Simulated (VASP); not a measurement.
Input of a VASP 6.6.1 run:

File INCAR:

```
PREC = Accurate ; ENCUT = 500
EDIFF = 1E-6 ; ISMEAR = 1
SIGMA = 0.05 ; LREAL = False
LASPH = True ; NELM = 120
ALGO = Normal ; ISIF = 2
LWAVE = False ; LCHARG = True
GGA = PS ; LELF = True
LVHAR = True ; NBANDS = 29
GGA_COMPAT = False
```

File KPOINTS:

```
regular mesh
0
Gamma
  4 4 4
```

File POSCAR:

```
Cs3Bi
1.0
    0.0000000000      4.5919229622      4.5919229622
    4.5919229622      0.0000000000      4.5919229622
    4.5919229622      4.5919229622      0.0000000000
Cs Bi
3 1
Direct
    0.2500000000      0.2500000000      0.2500000000
    0.7500000000      0.7500000000      0.7500000000
    0.5000000000      0.5000000000      0.5000000000
    0.0000000000      0.0000000000      0.0000000000
```

Potentials or basis: VASP PAW PBE potentials, release 64 (Cs_sv, Bi_d).

The run is started by

```sh
$ cat potpaw_PBE.64/Cs_sv/POTCAR potpaw_PBE.64/Bi_d/POTCAR > POTCAR
$ mpirun -np 1 vasp_std > vasp.out
```

(1) What does it give for the pressure?

(2) What does it give for the band gap on the k mesh?

Answers

(1) 0.0 GPa.

(2) 0.38 eV (least direct gap 0.83 eV).

Caveat: the PAW data sets were made with another functional, which shifts forces and pressure a little; spin-orbit coupling is left out, which moves the levels of the heavy elements.

Cost: the PBEsol single point behind this (4 atoms in its input) took 31 s (wall time) on one MPI rank of AMD EPYC 9R45 (Zen 5). The host was shared, so the time is rough.
